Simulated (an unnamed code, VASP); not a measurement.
**K2Se5 (P2_12_12_1) in two plane-wave programs**

One calculation is typed for both programs; each brings its own data sets. How far apart do they land? The structure shown is the start of the unnamed-code relaxation below; VASP solves that cell, so the two are compared at the walk's first step.

Main program and level: unnamed code; plane waves, with VASP 6.6.1 beside it; LDA.

### 1. The structure

Symmetry: P2_12_12_1, No. 19, orthorhombic system. Conventional cell: a = 6.757 Å, b = 7.016 Å, c = 17.987 Å, α = 90.00°, β = 90.00°, γ = 90.00°. K has 11 Se at 3.45 to 4.25 Å and 4 K at 4.06 to 4.20 Å nearest. Nearest to K lie 11 Se at 3.33 to 4.04 Å and 1 K at 4.06 Å. Nearest to Se lie 2 Se at 2.38 Å and 3 K at 3.63 to 4.25 Å. Nearest to Se lie 2 Se at 2.36 to 2.38 Å and 4 K at 3.55 to 3.64 Å. Nearest to Se lie 1 Se at 2.36 Å and 5 K at 3.33 to 3.64 Å. Nearest to Se lie 2 Se at 2.34 to 2.38 Å and 4 K at 3.42 to 4.02 Å. Farther neighbours and most contacts between anions are not listed.

### 2. The unnamed code: relaxation, LDA

The unnamed code runs on its default PAW (the set named soft_2) files.

The two programs are compared at the cell with which this relaxation starts, whose forces are those of its first step.

input.yaml

```yaml
crystal:
  lattice:
    - [6.7568933, 0.0, 0.0]
    - [0.0, 7.0158493, 0.0]
    - [0.0, 0.0, 17.9865492]
  atoms:
    - { symbol: K, position: [0.87304272, 0.0860287, 0.50624247] }
    - { symbol: K, position: [0.37304272, 0.4139713, 0.49375753] }
    - { symbol: K, position: [0.12695728, 0.5860287, 0.99375753] }
    - { symbol: K, position: [0.62695728, 0.9139713, 0.00624247] }
    - { symbol: K, position: [0.08573371, 0.76115139, 0.33752288] }
    - { symbol: K, position: [0.58573371, 0.73884861, 0.66247712] }
    - { symbol: K, position: [0.91426629, 0.26115139, 0.16247712] }
    - { symbol: K, position: [0.41426629, 0.23884861, 0.83752288] }
    - { symbol: Se, position: [0.46633803, 0.62734432, 0.20517126] }
    - { symbol: Se, position: [0.96633803, 0.87265568, 0.79482874] }
    - { symbol: Se, position: [0.53366197, 0.12734432, 0.29482874] }
    - { symbol: Se, position: [0.03366197, 0.37265568, 0.70517126] }
    - { symbol: Se, position: [0.26055668, 0.86490403, 0.15045866] }
    - { symbol: Se, position: [0.76055668, 0.63509597, 0.84954134] }
    - { symbol: Se, position: [0.73944332, 0.36490403, 0.34954134] }
    - { symbol: Se, position: [0.23944332, 0.13509597, 0.65045866] }
    - { symbol: Se, position: [0.9303351, 0.75880767, 0.16212426] }
    - { symbol: Se, position: [0.4303351, 0.74119233, 0.83787574] }
    - { symbol: Se, position: [0.0696649, 0.25880767, 0.33787574] }
    - { symbol: Se, position: [0.5696649, 0.24119233, 0.66212426] }
    - { symbol: Se, position: [0.07230063, 0.64164482, 0.62630931] }
    - { symbol: Se, position: [0.57230063, 0.85835518, 0.37369069] }
    - { symbol: Se, position: [0.92769937, 0.14164482, 0.87369069] }
    - { symbol: Se, position: [0.42769937, 0.35835518, 0.12630931] }
    - { symbol: Se, position: [0.89690806, 0.57952132, 0.51674296] }
    - { symbol: Se, position: [0.39690806, 0.92047868, 0.48325704] }
    - { symbol: Se, position: [0.10309194, 0.07952132, 0.98325704] }
    - { symbol: Se, position: [0.60309194, 0.42047868, 0.01674296] }
basis:
  ecutwfc: 420
  xc_grid: 2
hamiltonian:
  xc: lda
kpoints:
  mp_grid: { grid: [4, 4, 2] }
scf:
  occupations: { method: fermi_dirac, width: 0.01 }
  max_iter: 150
output:
  forces: true
  stress: true
relax:
  f_tol: 0.01
  max_steps: 60
  cell: {}
checkpoint:
  write: "../lda.run"
  compress: false
  write_wavefunctions: false
  write_every: 100000
```

The run is started by

```sh
> dft run input.yaml --threads 4 --pin off --max-ram 5652MiB --backend cpu --events-out ev --progress --plain --runs-dir out
```

Numbers of over 12 decimals in the logs are rounded to 6 here.

Log:

```text
Engine: dft, aarch64-unknown-linux-gnu
Pseudopotentials: kind: paw
Pseudopotential: K, paw, valence charge 9, recommended cutoff 420 eV (normal), K.paw
Pseudopotential: Se, paw, valence charge 16, recommended cutoff 420 eV (normal), Se.paw
Functional definition: SPW92
  exchange = slater_x
  correlation = pw_c
Crystal: 28 atoms, lattice volume = 852.659 Å³
Basis set: ecut = 420 eV, 16653 PW (Γ), exchange–correlation on 96×96×250 points (8 copies of the dense FFT grid, shifted against one another)
Bands: 236, of which v1, the nominal top of the filled ones, is band 196 counted from 1 (195 counted from 0)
Symmetry: 4 space group operations
Space group: P212121 (ITA 19), of the structure as read, at distance tolerance 9.5e-5 Å
k-points: 18 of 32
Non-local potential: K, projectors of the file, l = 0: 3, l = 1: 2, l = 2: 2
Non-local potential: Se, projectors of the file, l = 0: 2, l = 1: 2, l = 2: 3, l = 3: 1
PAW form: soft (Blöchl's): semilocal exchange-correlation on the pseudo side does not see the compensation charge
PAW frozen core: K, regenerated for the run's functional, and the local potential with it (the file was generated under x = pbe(κ = 0.804, μ = 0.219515), c = pbe(β = 0.066725))
PAW frozen core: Se, regenerated for the run's functional, and the local potential with it (the file was generated under x = pbe(κ = 0.804, μ = 0.219515), c = pbe(β = 0.066725))
PAW one-centre angular grid: K, 110 points (default); XC on 64 Gauss nodes
PAW one-centre angular grid: Se, 590 points (default); XC on 64 Gauss nodes
Initial density: superposition of atomic densities (neutral atoms: chi_scale 0, normalization atom), corrected by the library's trained network
Initial wavefunctions: pseudopotential atomic-orbital guess
Functional: x = slater, c = lda
SCF iter   1: F=—  HF=-119650.435400 eV  |F-HF|=—  |Δ(HF+E_count)|=         —  Δρ=5.18e-3  dr2=1.51e-1  ethr=1.77e-3  ⟨swp⟩=6.0  Hψ=15955  notcnv=0  defer=165
preconditioner: auto → Resta (q_TF=auto, 2.397 Å⁻¹)  ε∞=3.1  [insulator: Δε(μ)=0.707 eV  Ē_g=11.777 eV  σ=0.010 eV  W_gap=1.00  n_scr=200 (ndim 8)  ℏωp=16.9 eV  f_vac=0.096  D(μ)=0.00/eV (n_scr^D=0)  ε∞_Penn≈3.1]
SCF iter   2: F=—  HF=-119650.398734 eV  |F-HF|=—  |Δ(HF+E_count)|=   3.67e-2  Δρ=2.76e-3  dr2=3.68e-2  ethr=3.86e-5  ⟨swp⟩=2.0  Hψ=4984  notcnv=0  defer=632
SCF iter   3: F=—  HF=-119650.393611 eV  |F-HF|=—  |Δ(HF+E_count)|=   5.12e-3  Δρ=7.44e-4  dr2=9.39e-3  ethr=9.39e-6  ⟨swp⟩=2.0  Hψ=7232  notcnv=0  defer=632
SCF iter   4: F=—  HF=-119650.391720 eV  |F-HF|=—  |Δ(HF+E_count)|=   1.89e-3  Δρ=2.04e-4  dr2=6.10e-4  ethr=2.40e-6  ⟨swp⟩=2.0  Hψ=6728  notcnv=0  defer=632
SCF iter   5: F=—  HF=-119650.391757 eV  |F-HF|=—  |Δ(HF+E_count)|=   3.70e-5  Δρ=6.78e-5  dr2=7.24e-5  ethr=1.56e-7  ⟨swp⟩=2.4  Hψ=5594  notcnv=0  defer=632
SCF iter   6: F=—  HF=-119650.391579 eV  |F-HF|=—  |Δ(HF+E_count)|=   1.78e-4  Δρ=2.78e-5  dr2=1.02e-5  ethr=1.85e-8  ⟨swp⟩=2.0  Hψ=7104  notcnv=0  defer=632
SCF iter   7: F=—  HF=-119650.391579 eV  |F-HF|=—  |Δ(HF+E_count)|=   2.68e-7  Δρ=8.74e-6  dr2=8.33e-7  ethr=2.61e-9  ⟨swp⟩=2.0  Hψ=6856  notcnv=0  defer=632
SCF iter   8: F=-119650.391580 eV  HF=-119650.391580 eV  |F-HF|=3.65e-8  |Δ(HF+E_count)|=   2.82e-7  Δρ=2.38e-6  dr2=8.23e-8  ethr=2.55e-11  ⟨swp⟩=3.0  Hψ=15011  notcnv=0
SCF 1 converged in 8 iterations: F = -119650.391580 eV  dr2 = 8.23e-8
  greatest PAW one-centre occupation: 1.000 electrons in one spin orbital (limit 2), on the Se atom at site 9 (counted from 0), in its partial waves of l = 2
relax step   1: F+E_penalty+E_count = -119650.39157957 eV  Δ(F+E_penalty+E_count) = +0.000e0 eV  max|allowed force component| = 1.470e-1 eV/Å  Δτ_max = 0.0000 Å  P = -2.012 GPa  Ω = 852.659 Å³  (8 SCF iters, dr2 threshold 1.00e-7 eV, accepted)
[...]
relax step   9: F+E_penalty+E_count = -119651.50507237 eV  Δ(F+E_penalty+E_count) = -5.693e-4 eV  max|allowed force component| = 9.048e-3 eV/Å  Δτ_max = 0.0125 Å  P = -0.006 GPa  Ω = 729.690 Å³  energy of the carried Pulay correction = +1.517e-2 eV  (9 SCF iters, accepted)
[...]
relax step  10: F+E_penalty+E_count = -119651.49239778 eV  Δ(F+E_penalty+E_count) = +1.267e-2 eV  max|allowed force component| = 9.166e-3 eV/Å  Δτ_max = 0.0000 Å  P = -0.012 GPa  Ω = 729.690 Å³  stress off target by 2.18e-2 GPa  SCF on the basis re-selected at this cell (its energy is not comparable with the rows above)  (6 SCF iters)
basis re-selected at this cell: Δ(F+E_penalty+E_count) = +1.267e-2 eV, ΔP = -0.006 GPa vs the last step (what re-selecting the basis moved, of the pressure what is left beyond the Pulay correction that the steps carried, after the strain that the cell walked since its last selection, with what the two solves' SCF thresholds leave and, on support functions, any second-order correction that the steps lacked; it is no measure of the basis error at this ecutwfc). The dense FFT grid was sized anew with the basis: this SCF ran on 45×48×120 points, the steps before it on 48×48×125, so part of this shift can come from that change (see relax.cell in the input reference). [rest of the remark cut]
SCF converged after 6 iterations
Free energy (F): -119651.492398 eV
Harris-Foulkes:  -119651.492398 eV  (|F-HF|=1.46e-11)
Internal energy: -119651.492398 eV  (E = F + TS)
E sigma→0 (E₀):  -119651.492398 eV
Fermi energy:    7.066813 eV
--- Per-component energies (eV) ---
  E_band       = -8729.508153
  E_kinetic    = 4412.832041
  E_local      = -57056.321837  (includes V_loc(G=0)·N_el)
  E_nonlocal   = -11642.298579
  E_hartree    = 27415.609009
  E_xc         = -3139.365046
  E_vxc        = -3282.554836  (∫ρ·V_xc dr)
  E_paw        = -42489.213431  (= ΣΔE_a)
  E_vpaw       = 4007.628823  (= ΣTr[D̂ρ^β])
  E_aug_tail   = -0.012143  (compensation charges beyond the density's cutoff)
  E_ewald      = -37199.129657
  E_core_change = 46.407245  (= ΣΔE_core)
  E_smearing   = -0.000000  (= −TS)
  E_closure    = 0.000000  (closes the sum)
  Σ components = -119651.492398   (vs F -119651.492398, Δ=0.00e0)
--- Forces (eV/Å), atoms counted from 1 ---
  atom   1  K      0.00152959    -0.00010950    -0.00248948
  atom   2  K      0.00152959     0.00010950     0.00248948
  atom   3  K     -0.00152959    -0.00010950     0.00248948
  atom   4  K     -0.00152959     0.00010950    -0.00248948
  atom   5  K      0.00006707    -0.00072847     0.00113116
  atom   6  K      0.00006707     0.00072847    -0.00113116
  atom   7  K     -0.00006707    -0.00072847    -0.00113116
  atom   8  K     -0.00006707     0.00072847     0.00113116
  atom   9  Se     0.00400558    -0.00526170     0.00032077
  atom  10  Se     0.00400558     0.00526170    -0.00032077
  atom  11  Se    -0.00400558    -0.00526170    -0.00032077
  atom  12  Se    -0.00400558     0.00526170     0.00032077
  atom  13  Se    -0.00916613     0.00172836    -0.00044706
  atom  14  Se    -0.00916613    -0.00172836     0.00044706
  atom  15  Se     0.00916613     0.00172836     0.00044706
  atom  16  Se     0.00916613    -0.00172836    -0.00044706
  atom  17  Se     0.00798963     0.00298356     0.00200940
  atom  18  Se     0.00798963    -0.00298356    -0.00200940
  atom  19  Se    -0.00798963     0.00298356    -0.00200940
  atom  20  Se    -0.00798963    -0.00298356     0.00200940
  atom  21  Se     0.00496408     0.00201459     0.00206157
  atom  22  Se     0.00496408    -0.00201459    -0.00206157
  atom  23  Se    -0.00496408     0.00201459    -0.00206157
  atom  24  Se    -0.00496408    -0.00201459     0.00206157
  atom  25  Se    -0.00439668    -0.00004131    -0.00408240
  atom  26  Se    -0.00439668     0.00004131     0.00408240
  atom  27  Se     0.00439668    -0.00004131     0.00408240
  atom  28  Se     0.00439668     0.00004131    -0.00408240
  max |Σ_I F_I| component: 9.54e-18 eV/Å
--- Stress (GPa, compression-positive) ---
       -0.021808       0.000000      -0.000000
        0.000000      -0.002600       0.000000
       -0.000000       0.000000      -0.011007
  P = ⅓ Tr σ = -0.0118 GPa (-0.118 kbar)
--- Relaxed structure (9 steps of the walk, 8 accepted, 1 SCFs on fresh bases) ---
  F+E_penalty+E_count = -119651.49239778 eV   max|allowed force component| = 9.166e-3 eV/Å   (the final SCF, on the basis selected at the relaxed cell)
  cell:  # Å, volume = 729.6901 Å³
    - [6.323390, 0, 0]
    - [0, 6.849449, -3.390277947102771e-17]
    - [0, -8.691663473620934e-17, 16.847400]
  atoms:
    - { symbol: K, position: [0.884381, 0.085870, 0.506477] }
    - { symbol: K, position: [0.384381, 0.414130, 0.493523] }
    - { symbol: K, position: [0.115619, 0.585870, 0.993523] }
    - { symbol: K, position: [0.615619, 0.914130, 0.00647651] }
    - { symbol: K, position: [0.096056, 0.756728, 0.341375] }
    - { symbol: K, position: [0.596056, 0.743272, 0.658625] }
    - { symbol: K, position: [0.903944, 0.256728, 0.158625] }
    - { symbol: K, position: [0.403944, 0.243272, 0.841375] }
    - { symbol: Se, position: [0.484027, 0.632463, 0.209887] }
    - { symbol: Se, position: [0.984027, 0.867537, 0.790113] }
    - { symbol: Se, position: [0.515973, 0.132463, 0.290113] }
    - { symbol: Se, position: [0.015973, 0.367537, 0.709887] }
    - { symbol: Se, position: [0.255043, 0.876525, 0.152512] }
    - { symbol: Se, position: [0.755043, 0.623475, 0.847488] }
    - { symbol: Se, position: [0.744957, 0.376525, 0.347488] }
    - { symbol: Se, position: [0.244957, 0.123475, 0.652512] }
    - { symbol: Se, position: [0.893845, 0.756160, 0.169793] }
    - { symbol: Se, position: [0.393845, 0.743840, 0.830207] }
    - { symbol: Se, position: [0.106155, 0.256160, 0.330207] }
    - { symbol: Se, position: [0.606155, 0.243840, 0.669793] }
    - { symbol: Se, position: [0.083027, 0.641259, 0.624001] }
    - { symbol: Se, position: [0.583027, 0.858741, 0.375999] }
    - { symbol: Se, position: [0.916973, 0.141259, 0.875999] }
    - { symbol: Se, position: [0.416973, 0.358741, 0.124001] }
    - { symbol: Se, position: [0.889988, 0.567669, 0.508310] }
    - { symbol: Se, position: [0.389988, 0.932331, 0.491690] }
    - { symbol: Se, position: [0.110012, 0.067669, 0.991690] }
    - { symbol: Se, position: [0.610012, 0.432331, 0.00831007] }
```

Elapsed: 17 min, on 4 threads of Arm Neoverse V2, shared host.

(Continued in part 2 of 2.)

[Lines on the potential files, build, host, timing and source positions are cut from VASP's logs without a mark.]

[Logs are printed without paths, hosts, clocks, repeated set-up lines and the standing remarks that a program may print on its own settings, such as how far it seeks lower states.]

[Hosts, paths, dates, database ids (printed as entryN), source tags and the programs' standing remarks are cut or masked in the printed files.]

[VASP runs that did not converge can be left out without a line of their own.]
